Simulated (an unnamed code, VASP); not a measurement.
# Cross-check of FeO (Wuestite) between VASP and the unnamed code, part 2 of 3

Aim: how closely do two programs agree when they are given the same cell, functional and k mesh?  The cell comes out of the VASP series on this material, whose earlier steps may have relaxed, scaled or displaced it; both programs get it as it stands.

VASP 6.6.1 and the unnamed code.

So far: Starting point; VASP: single point, r2SCAN.

In doubt: warnings of the run leave room for a lower electronic state (step 3), so energies may not be the lowest and differences between runs may mislead; on Fe and Co compounds r2SCAN can change the orbital order between nearby geometries, unless the shell is half filled, which bears on forces and vibrations.

## Step 3: unnamed code: single point, r2SCAN

Level of this step: the unnamed code beside VASP: Kohn-Sham DFT, plane waves, r2SCAN (unnamed code).

The unnamed code runs on its default PAW (the set named soft_2) files.

The same cell, functional, mesh and smearing now go to the unnamed code, which takes its cutoff from its data sets.

Contents of input.yaml:

```yaml
crystal:
  lattice:
    - [1.5188209023, 0.8768916568, 2.5195772846]
    - [-1.5188209023, 0.8768916568, 2.5195772846]
    - [0.0, -3.507566627, 5.0391545692]
  atoms:
    - { symbol: Fe, position: [0.0, 0.0, 0.0], spin: 3.0 }
    - { symbol: Fe, position: [0.0, 0.0, 0.5], spin: -3.0 }
    - { symbol: O, position: [0.5, 0.5, 0.25] }
    - { symbol: O, position: [0.5, 0.5, 0.75] }
hamiltonian:
  xc: r2scan
  pseudopotentials: { kind: paw }
magnetization:
  spin_polarized: true
kpoints:
  mp_grid: { grid: [9, 9, 5] }
scf:
  occupations: { method: gaussian, width: 0.05 }
  n_extra_bands: 10
output:
  forces: true
  stress: true
  eigenvalues: true
```

Command:

```sh
$ dft run input.yaml --threads 2 --pin off --max-ram 4608MiB --backend cpu --events-out ev --progress --plain --runs-dir out
```

Numbers of over 12 decimals in the logs are rounded to 6 here.

The log of the run:

```text
scf.n_extra_bands = 10 over 22 filled bands (N_el = 44.0): the run solves 32 bands
Engine: dft, aarch64-unknown-linux-gnu
Pseudopotentials: kind: paw
Pseudopotential: Fe, paw, valence charge 16, recommended cutoff 500 eV (meta_gga), Fe.paw
Pseudopotential: O, paw, valence charge 6, recommended cutoff 500 eV (meta_gga), O.paw
Functional definition: r2SCAN
  parameter k0 = 0.174
  parameter k1 = 0.065
  parameter a1 = 4.9479
  exchange = r2scan_x(k0 = k0, k1 = k1, a1 = a1)
  correlation = r2scan_c
Crystal: 4 atoms, lattice volume = 40.268 Å³
Basis set: ecut = 500 eV, 1037 PW (Γ), exchange–correlation on 96×96×180 points (64 copies of the dense FFT grid, shifted against one another)
Bands: 32, of which v1, the nominal top of the filled ones, is band 22 counted from 1 (21 counted from 0)
Symmetry: 4 space group operations
Space group: C2/m (ITA 12), of the structure as read, at distance tolerance 3.4e-5 Å
Magnetic group: BNS 12.63 (UNI 70), of the structure as read, at distance tolerance 3.4e-5 Å
k-points: 115 of 405
Non-local potential: Fe, projectors of the file, l = 0: 3, l = 1: 2, l = 2: 3, l = 3: 1
Non-local potential: O, projectors of the file, l = 0: 2, l = 1: 2, l = 2: 1
PAW form: soft (Blöchl's): semilocal exchange-correlation on the pseudo side does not see the compensation charge
PAW frozen core: Fe, regenerated for the run's functional (the file was generated under x = pbe(κ = 0.804, μ = 0.219515), c = pbe(β = 0.066725))
PAW frozen core: O, regenerated for the run's functional (the file was generated under x = pbe(κ = 0.804, μ = 0.219515), c = pbe(β = 0.066725))
PAW one-centre angular grid: Fe, 590 points (default); XC on 160 Gauss nodes
PAW one-centre angular grid: O, 302 points (default); XC on 160 Gauss nodes
Initial density: superposition of atomic densities (chi_scale 0.1, normalization cell, long waves kept (reshape's long-wave potential 0.00 eV rms))
Starting moments: Σ|m| = 6 μB on 2 of 4 sites
Starting magnetic order: antiferromagnet; a translation exchanges its spin sublattices: spin-degenerate at every k-point
Initial wavefunctions: pseudopotential atomic-orbital guess
Functional: x = r2scan, c = r2scan; τ floored in thin density (d = 2e-4 eV/Å³)
the translation (0, 0, 0.5) carries every atom to within crystal.symmetry.tolerance of an atom of its element with the starting moment reversed, but both spin channels are solved: the dense FFT box has an odd point count along it
SCF iter   1: F=—  HF=-10106.690835 eV  |F-HF|=—  |Δ(HF+E_count)|=         —  Δρ=1.09e-1 (↑1.09e-1 ↓1.09e-1)  dr2=7.26e0  dr2_τ=1.52e-2  dr2_m=2.25e0  M=0.000 μB ∫|m|=6.865 μB  β_m=0.30  ethr=3.10e-3  ⟨swp⟩=5.4  Hψ=27374  notcnv=0  defer=47
Mixer restart at iter 1: flushing history
preconditioner: auto → Kerker (q_TF=auto, 2.769 Å⁻¹)  [metal: Δε(μ)=0.000 eV  Ē_g=12.307 eV  σ=0.050 eV  W_gap=0.00  n_scr=16 (ndim 8)  ℏωp=31.0 eV  f_vac=0.000  D(μ)=7.14/eV (n_scr^D=128)]
spin=Collinear: Kerker preconditioning applied to the charge; magnetization (m = ρ↑ − ρ↓) channel mixes plain (no charge-response kernel on spin).
SCF iter   2: F=—  HF=-10107.264139 eV  |F-HF|=—  |Δ(HF+E_count)|=   5.73e-1  Δρ=7.08e-2 (↑7.08e-2 ↓7.08e-2)  dr2=1.56e0  dr2_τ=5.42e-2  dr2_m=1.41e0  M=0.000 μB ∫|m|=7.111 μB  β_m=0.30  ethr=3.10e-3  ⟨swp⟩=4.0  Hψ=16311  notcnv=0  defer=1154  κ⁻¹=1.0e0(r=1)
SCF iter   3: F=—  HF=-10108.041909 eV  |F-HF|=—  |Δ(HF+E_count)|=   7.78e-1  Δρ=3.87e-2 (↑3.87e-2 ↓3.87e-2)  dr2=2.56e-1  dr2_τ=1.52e-2  dr2_m=4.56e-1  M=0.001 μB ∫|m|=7.292 μB  β_m=0.30  ethr=3.10e-3  ⟨swp⟩=3.3  Hψ=13345  notcnv=0  defer=1144  κ⁻¹=3.9e-2(r=2)
SCF iter   4: F=—  HF=-10108.531443 eV  |F-HF|=—  |Δ(HF+E_count)|=         —  Δρ=2.48e-2 (↑2.48e-2 ↓2.47e-2)  dr2=1.37e-1  dr2_τ=3.77e-3  dr2_m=1.14e-1  M=0.002 μB ∫|m|=7.401 μB  β_m=1.00  ethr=5.81e-4  ⟨swp⟩=3.5  Hψ=14719  notcnv=0  defer=1120
Mixer restart at iter 4: flushing history
SCF iter   5: F=—  HF=-10108.447163 eV  |F-HF|=—  |Δ(HF+E_count)|=   8.43e-2  Δρ=5.48e-3 (↑5.48e-3 ↓5.43e-3)  dr2=1.52e-2  dr2_τ=3.34e-4  dr2_m=2.97e-3  M=-0.000 μB ∫|m|=7.429 μB  β_m=0.30  ethr=1.14e-4  ⟨swp⟩=3.0  Hψ=14953  notcnv=0  defer=1115
SCF iter   6: F=—  HF=-10108.451200 eV  |F-HF|=—  |Δ(HF+E_count)|=   4.04e-3  Δρ=4.87e-3 (↑4.87e-3 ↓4.85e-3)  dr2=1.18e-2  dr2_τ=1.64e-4  dr2_m=2.65e-3  M=0.000 μB ∫|m|=7.429 μB  β_m=0.30  ethr=3.46e-5  ⟨swp⟩=1.2  Hψ=8786  notcnv=0  defer=1071  κ⁻¹=1.0e0(r=1)
SCF iter   7: F=—  HF=-10108.459303 eV  |F-HF|=—  |Δ(HF+E_count)|=   8.10e-3  Δρ=3.17e-3 (↑3.17e-3 ↓3.17e-3)  dr2=3.40e-3  dr2_τ=7.72e-5  dr2_m=1.68e-3  M=-0.000 μB ∫|m|=7.428 μB  β_m=0.30  ethr=2.67e-5  ⟨swp⟩=2.0  Hψ=13374  notcnv=0  defer=1083  κ⁻¹=5.7e-2(r=2)
SCF iter   8: F=—  HF=-10108.464279 eV  |F-HF|=—  |Δ(HF+E_count)|=   4.98e-3  Δρ=2.72e-3 (↑2.71e-3 ↓2.72e-3)  dr2=1.91e-3  dr2_τ=6.12e-5  dr2_m=1.36e-3  M=-0.000 μB ∫|m|=7.424 μB  β_m=0.30  ethr=7.74e-6  ⟨swp⟩=2.0  Hψ=13403  notcnv=0  defer=1083  κ⁻¹=1.6e-2(r=3)
[...]
SCF 1 converged in 19 iterations: F = -10108.472438 eV  dr2 = 2.87e-8
  greatest PAW one-centre occupation: 1.008 electrons in one spin orbital (limit 2), on the Fe atom at site 1 (counted from 0), in its partial waves of l = 1
[...]
greatest PAW one-centre occupation: 1.008 electrons in one spin orbital (limit 2), on the Fe atom at site 0 (counted from 0), in its partial waves of l = 1
the translation (0, 0, 0.5) carries every atom to within crystal.symmetry.tolerance of an atom of its element with the starting moment reversed, but both spin channels are solved: the run starts from a saved state that isn't shown to keep it, or this solve from the single point that its walk made first
iter 1 solved again at ethr=5.50e-12 eV; its pass at ethr=3.10e-3 eV (dr2=2.42e-9 eV) is discarded
SCF iter   1: F=-10108.538252 eV  HF=-10108.538252 eV  |F-HF|=1.62e-9  |Δ(HF+E_count)|=         —  Δρ=2.22e-6 (↑2.13e-6 ↓2.22e-6)  dr2=2.42e-9  dr2_τ=8.52e-11  dr2_m=5.95e-10  M=0.000 μB ∫|m|=7.413 μB  β_m=0.30  ethr=5.50e-12  ⟨swp⟩=1.9  Hψ=46361  notcnv=0
preconditioner: auto → none  [insulator: Δε(μ)=0.341 eV  Ē_g=13.191 eV  σ=0.050 eV  W_gap=1.00  n_scr=16 (ndim 8)  ℏωp=31.0 eV  f_vac=0.000  D(μ)=0.00/eV (n_scr^D=0)  ε∞_Penn≈6.5]
SCF iter   2: F=-10108.538252 eV  HF=-10108.538252 eV  |F-HF|=4.51e-10  |Δ(HF+E_count)|=  4.84e-10  Δρ=1.47e-6 (↑1.38e-6 ↓1.47e-6)  dr2=2.77e-10  dr2_τ=2.66e-11  dr2_m=5.43e-10  M=-0.000 μB ∫|m|=7.413 μB  ethr=5.49e-12  ⟨swp⟩=5.0  Hψ=38584  notcnv=0
SCF 3 converged in 2 iterations: F = -10108.538252 eV  dr2 = 2.77e-10
the translation (0, 0, 0.5) carries every atom to within crystal.symmetry.tolerance of an atom of its element with the starting moment reversed, but both spin channels are solved: the run starts from a saved state that isn't shown to keep it, or this solve from the single point that its walk made first
iter 1 solved again at ethr=1.00e-12 eV; its pass at ethr=2.27e-6 eV (dr2=2.77e-10 eV) is discarded
SCF iter   1: F=-10108.538252 eV  HF=-10108.538252 eV  |F-HF|=4.55e-10  |Δ(HF+E_count)|=         —  Δρ=1.47e-6 (↑1.38e-6 ↓1.47e-6)  dr2=2.77e-10  dr2_τ=2.66e-11  dr2_m=5.44e-10  M=-0.000 μB ∫|m|=7.413 μB  ethr=1.00e-12  ⟨swp⟩=1.0  Hψ=58248  notcnv=0
SCF iter   2: F=-10108.514007 eV  HF=-10108.518147 eV  |F-HF|=4.14e-3  |Δ(HF+E_count)|=   2.01e-2  Δρ=5.53e-3 (↑5.53e-3 ↓5.53e-3)  dr2=1.13e-2  dr2_τ=8.34e-4  dr2_m=2.50e-3  M=0.000 μB ∫|m|=7.389 μB  ethr=2.27e-6  ⟨swp⟩=1.9  Hψ=73842  notcnv=0
SCF iter   3: F=-10108.519885 eV  HF=-10108.520051 eV  |F-HF|=1.67e-4  |Δ(HF+E_count)|=   1.90e-3  Δρ=8.06e-4 (↑7.58e-4 ↓8.06e-4)  dr2=2.63e-4  dr2_τ=7.68e-6  dr2_m=4.29e-5  M=0.000 μB ∫|m|=7.389 μB  ethr=3.06e-6  ⟨swp⟩=1.1  Hψ=38680  notcnv=0
SCF iter   4: F=-10108.520247 eV  HF=-10108.520251 eV  |F-HF|=4.23e-6  |Δ(HF+E_count)|=   2.00e-4  Δρ=1.66e-4 (↑1.60e-4 ↓1.66e-4)  dr2=1.07e-5  dr2_τ=3.00e-7  dr2_m=4.08e-6  M=0.000 μB ∫|m|=7.389 μB  ethr=1.19e-6  ⟨swp⟩=1.1  Hψ=37646  notcnv=0
an SCF along what the orbitals of the run's state read of its open shells (or to have them read: on a GPU, or by another smearing), with 2 of the crystal's symmetry operations given up (203 k-points in place of 115), reached no lower state that the run goes on to. This is no proof of a minimum
WARN: an SCF from ferromagnetic starting moments (-3.61, -3.61, 0.00, 0.00 Bohr magnetons, atom by atom) was not made, by what the run has read of turns of its moments that order reads lower: the deck asks for what bars it, or types moments that do (magnetization.spin_polarized, in the input reference, names some of the keys), or the run goes by scf.lower_state_search: light, the default, which as a rule tries one only behind a close that has lost an order of both signs, or on which an open d or half-filled 4f shell of a PAW file has lost a moment that was set nearer to Hund's than to what is left; [rest of the remark cut]
SCF converged after 2 iterations
Stability not told: the lowest value that the SCF's own minimisation read on its close, 1.4e-1 (residual 1.3e-2), is positive but too near zero to vouch for directions that it does not look along: no lower mode is shown, and none is ruled out
Magnetization: -0.0000 μB (22.0000 up, 22.0000 down)
Absolute magnetization: 7.4139 μB (∫|ρ↑−ρ↓|, with the PAW one-centre terms)
Spin contamination: 3.8786 ħ² per cell (⟨S²⟩ above its minimum at these occupations)
Per-site moments (μB) at R_I (Å): [(3.414975, 0.890735), (-3.414976, 0.890735), (1.6112631467928647e-7, 0.890735), (1.6112631482025788e-7, 0.890735)]
Free energy (F): -10108.538252 eV
Harris-Foulkes:  -10108.538252 eV  (|F-HF|=4.51e-10)
Internal energy: -10108.538252 eV  (E = F + TS)
E sigma→0 (E₀):  -10108.538252 eV
Fermi energy:    14.798735 eV
--- Per-component energies (eV) ---
  E_band       = -584.577190
  E_kinetic    = 1032.513928
  E_local      = -5228.706229  (includes V_loc(G=0)·N_el)
  E_nonlocal   = 567.059490
  E_hartree    = 2138.716039
  E_xc         = -366.350570
  E_vxc        = -535.756494  (∫ρ·V_xc dr)
  E_paw        = -3089.392123  (= ΣΔE_a)
  E_vpaw       = -733.301296  (= ΣTr[D̂ρ^β])
  E_aug_tail   = 0.002908  (compensation charges beyond the density's cutoff)
  E_vtau       = 36.179283  (kinetic-family band-sum trace: ∫τ·v_τ [+ j·A + Jᵃ·Aᵃ] dr)
  E_ewald      = -5161.738863
  E_core_change = -0.642832  (= ΣΔE_core)
  E_smearing   = -0.000000  (= −TS)
  E_closure    = 0.000000  (closes the sum)
  Σ components = -10108.538252   (vs F -10108.538252, Δ=0.00e0)
--- Forces (eV/Å), atoms counted from 1 ---
  atom   1  Fe     0.00000000     0.00000000     0.00000000
  atom   2  Fe     0.00000000     0.00000000     0.00000000
  atom   3  O      0.00000775    -0.00000356    -0.00001052
  atom   4  O     -0.00000775     0.00000356     0.00001052
  max |Σ_I F_I| component: 0.00e0 eV/Å
--- Stress (GPa, compression-positive) ---
       -7.665637      -2.754837      -0.932909
       -2.753894      -0.176003      -3.158210
       -0.933129      -3.158636      -5.521595
  P = ⅓ Tr σ = -4.4544 GPa (-44.544 kbar)
--- Band table (eV; the first three rows and the last of 406) ---
  k-point 0 ↑: bands = [... 18 lower, 11.4212, 11.9838, 12.0329, 14.2842, 15.0395, 15.2436, 15.3796, 17.2383, ... 6 higher]
  k-point 1 ↑: bands = [... 18 lower, 11.4659, 12.3314, 12.3630, 14.2448, 15.0179, 15.2635, 15.9163, 17.1537, ... 6 higher]
  k-point 2 ↑: bands = [... 18 lower, 11.5065, 12.7585, 12.7718, 14.1696, 14.9685, 15.1148, 16.9977, 17.0155, ... 6 higher]
  k-point 202 ↓: bands = [... 18 lower, 12.0112, 12.2705, 12.4852, 14.4266, 15.4941, 15.9376, 17.0960, 17.4823, ... 6 higher]
```

Wall time 9.8 min (2 threads of Arm Neoverse N1, shared host); peak memory 1.8 GiB.

In the SCF lines HF is the Harris–Foulkes energy and dr2 the Hartree energy of the density residual, in eV; the loop may stop once dr2 is under the threshold and the program's other checks hold. Hψ counts applications of the Hamiltonian.

The run ends at a pressure of -4.45 GPa.

## Step 4: Comparison

Known differences besides the PAW data sets themselves: VASP keeps PBE cores, the unnamed code makes them for the functional; the data sets hold 44 valence electrons in the unnamed code (default PAW (the set named soft_2) files) and 28 in VASP; the cutoff is 500 eV in the unnamed code and 520 eV in VASP; site moments are counted in spheres of each program's own size. Total energies have different zeros and are not compared.

The two programs side by side:

```
              quantity  unnamed  VASP  difference
        pressure (GPa)   -4.45  -5.77       +1.32
gap on the k mesh (eV)   0.341  0.000      +0.341
    moment on Fe1 (μB)    3.42   3.57       -0.16
    moment on Fe2 (μB)   -3.42  -3.57       +0.16
```

On this mesh VASP finds no gap and the other program does. The unnamed code's pressure holds a Pulay correction of 0.24 GPa; VASP's holds none.

## Step 5: What moves the difference

The difference is large enough to ask for its cause, so further runs change the set-up of one program at a time, as the table lists.

```csv
run,difference in pressure (GPa)
as above,1.3
"cores kept as stored, as VASP does",1.3
The unnamed code's all-electron LAPW method,1.3
The unnamed code's larger PAW set (cutoff 1060 eV),1.3
norm-conserving potentials (cutoff 1290 eV),-1.1
```

## Step 6: VASP: band structure, r2SCAN

The same path points are solved in both programs, so levels can be compared one by one.

Contents of INCAR:

```
SYSTEM = FeO
PREC = Accurate
ENCUT = 520
EDIFF = 1E-06
NELM = 100
ISMEAR = 0
SIGMA = 0.05
LREAL = .FALSE.
ALGO = Normal
METAGGA = R2SCAN
LASPH = .TRUE.
NBANDS = 23
ISPIN = 2
MAGMOM = 3.678 0.285
LMAXMIX = 4
LORBIT = 11
LWAVE = .FALSE.
LCHARG = .FALSE.
KPAR = 4
```

Contents of POSCAR:

```
FeO
1.0
    1.5108359846      0.8722815624      2.4563225566
   -1.5108359846      0.8722815624      2.4563225566
    0.0000000000     -1.7445631246      2.4563225566
Fe O
1 1
Direct
    0.0000000000      0.0000000000      0.0000000000
    0.5000000000      0.5000000000      0.5000000000
```

Contents of KPOINTS:

```
Automatic mesh
0
Gamma
9 9 9
0 0 0
```

Contents of KPOINTS_OPT:

```
Line mode
16
Line-mode
Reciprocal
  0.00000000   0.00000000   0.00000000 GAMMA
  0.50000000   0.00000000   0.00000000 L

  0.50000000   0.00000000   0.00000000 L
  0.50000000   0.25073866  -0.25073866 B1

  0.74926134   0.50000000   0.25073866 B
  0.50000000   0.50000000   0.50000000 Z

  0.50000000   0.50000000   0.50000000 Z
  0.00000000   0.00000000   0.00000000 GAMMA

  0.00000000   0.00000000   0.00000000 GAMMA
  0.37536933   0.00000000  -0.37536933 X

  0.62463067   0.37536933   0.00000000 Q
  0.50000000   0.50000000   0.00000000 F

  0.50000000   0.50000000   0.00000000 F
  0.62463067   0.62463067   0.25073866 P1

  0.62463067   0.62463067   0.25073866 P1
  0.50000000   0.50000000   0.50000000 Z

  0.50000000   0.00000000   0.00000000 L
  0.74926134   0.37536933   0.37536933 P
```

Potentials, in the order of the species: Fe and O (PBE family, release 64).

Command:

```sh
$ mpirun -np 4 vasp_std
```

The log of the run:

```text
[banner, memory and clock lines left out]
running    4 mpi-ranks, on    1 nodes
[...]
[... a notice as in an earlier step ...]

 LDA part: xc-table for (None), standard interpolation
 POSCAR, INCAR and KPOINTS ok, starting setup
[...]
entering main loop
       N       E                     dE             d eps       ncg     rms          rms(c)
DAV:   1     0.635155832846E+02    0.63516E+02   -0.64865E+03  8651   0.735E+02
DAV:   2    -0.233076425257E+02   -0.86823E+02   -0.74308E+02  8576   0.192E+02
DAV:   3    -0.282010714688E+02   -0.48934E+01   -0.48167E+01  9262   0.443E+01
DAV:   4    -0.282330171391E+02   -0.31946E-01   -0.31937E-01  8884   0.344E+00
[...]
DAV:  16    -0.228230060983E+02    0.38185E-04   -0.79720E-04 10020   0.111E-01    0.142E-02
DAV:  17    -0.228230129498E+02   -0.68515E-05   -0.23881E-05 10666   0.248E-02    0.671E-03
DAV:  18    -0.228230130258E+02   -0.75972E-07   -0.66818E-06  6307   0.118E-02
   1 F= -.22823013E+02 E0= -.22821859E+02  d E =-.230761E-02  mag=     4.0000
 Start KPOINTS_OPT (optional k-point list driver)
k-point batch [1-85\144]
       N       E                     dE             ncg
DAV:   1     0.772699061431E+04   -0.30187E+05     8521
DAV:   2     0.487670316819E+03   -0.72393E+04     8695
DAV:   3     0.727994567007E+02   -0.41487E+03     9052
DAV:   4     0.700672296788E+02   -0.27322E+01     9122
DAV:   5     0.700529395450E+02   -0.14290E-01     9178
DAV:   6     0.700527938104E+02   -0.14573E-03     9101
DAV:   7     0.700527922255E+02   -0.15848E-05     7708
DAV:   8     0.700527920556E+02   -0.16992E-06     6390
k-point batch [86-144\144]
       N       E                     dE             ncg
DAV:   1     0.141449405641E+05   -0.33294E+05     5962
DAV:   2     0.924529532571E+04   -0.48996E+04     5743
DAV:   3     0.897909544462E+04   -0.26620E+03     6751
DAV:   4     0.897729930141E+04   -0.17961E+01     6436
DAV:   5     0.897728998058E+04   -0.93208E-02     6745
DAV:   6     0.897728988049E+04   -0.10009E-03     6457
DAV:   7     0.897728987929E+04   -0.11993E-05     5795
DAV:   8     0.897728987916E+04   -0.13244E-06     4913
```

OUTCAR, selected parts (step 6):

```text
  Total       -0.0147671     -0.0147671      0.0232917      0.0000000      0.0000000     -0.0000000
  in kB       -1.2181355     -1.2181355      1.9213264      0.0000000      0.0000000     -0.0000000
  external PRESSURE =      -0.1716482 kB  Pullay stress =       0.0000000 kB

 POSITION                                       TOTAL-FORCE (eV/Angst)
 -----------------------------------------------------------------------------------
      0.00000      0.00000      0.00000         0.000000     -0.000000      0.000000
      0.00000      0.00000      3.68448        -0.000000      0.000000     -0.000000
 -----------------------------------------------------------------------------------
    total drift:                               -0.000000      0.000000     -0.000000

  FREE ENERGIE OF THE ION-ELECTRON SYSTEM (eV)
  ---------------------------------------------------
  free  energy   TOTEN  =       -22.8230130258 eV

  energy  without entropy=      -22.8207054201  energy(sigma->0) =      -22.82185922

 magnetization (x)
# of ion       s       p       d       tot
------------------------------------------
    1        0.028   0.018   3.632   3.678
    2        0.031   0.254   0.000   0.285
--------------------------------------------------
tot          0.059   0.272   3.632   3.964

[... 3 further parts left out ...]
[key lines of the parts left out:]
E-fermi :   6.8614
```

The cell holds one magnetic atom, so no antiferromagnetic order fits into it. The k-mesh is coarse for a metal. Within 0.02 Å the cell has space group Fm-3m; at a tight tolerance a small distortion makes it R-3m.

[end of part 2 of 3]

[Lines on the potential files, build, host, timing and source positions are cut from VASP's logs without a mark.]

[Logs are printed without paths, hosts, clocks, repeated set-up lines and the standing remarks that a program may print on its own settings, such as how far it seeks lower states.]

[Hosts, paths, dates, database ids (printed as entryN), source tags and the programs' standing remarks are cut or masked in the printed files.]
